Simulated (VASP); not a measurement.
# LaSb under changes of volume

One of the cells (34.853 Å³/atom); the others are scaled copies at fixed shape and fractional positions:

```
CELL_PARAMETERS angstrom
0.00000 3.26649 3.26649
3.26649 0.00000 3.26649
3.26649 3.26649 0.00000
ATOMIC_POSITIONS crystal
La 0.00000 0.00000 0.00000
Sb 0.50000 0.50000 0.50000
```

* Program: VASP 6.6.1
* Functional: PBE
* Potentials or basis: VASP PAW PBE potentials, release 64 (La, Sb)
* Cutoff: 520 eV
* k mesh: 7 × 7 × 7
* Occupations: fermi-dirac, width 0.05 eV
* Spin: no spin polarisation

```csv
volume (Å³/atom),energy over the lowest point (meV/atom),pressure (GPa)
32.120,47.01,5.5
32.803,?,?
33.487,12.45,2.7
34.853,0.00,0.3
35.537,0.73,-0.7
36.220,5.48,-1.6
```

Problem. What does the run at 32.803 Å³/atom give?

Solution. Energy over the lowest point 26.67 meV/atom; pressure 4.0 GPa.

Worked out: A Birch-Murnaghan fit of order 3 (a polynomial in V^(-2/3)) to the other rows has its minimum at 35.08 Å³/atom with B0 = V·E''(V) = 52 GPa and B' = 4.3. It gives 26.68 meV/atom at 32.803 Å³/atom, against the run's 26.67, and -dE/dV = 4.0 GPa, against 4.0.

Energies are extrapolated to zero smearing.

Timing: 6 timed runs behind this (PBE equation of state; inputs of 2 atoms) needed 29 to 34 s of wall time each (median 32 s), on one MPI rank of Intel Xeon Platinum 8488C (Sapphire Rapids). Launch command: `mpirun -np 1 vasp_std > vasp.out`. The hosts were shared with other jobs.
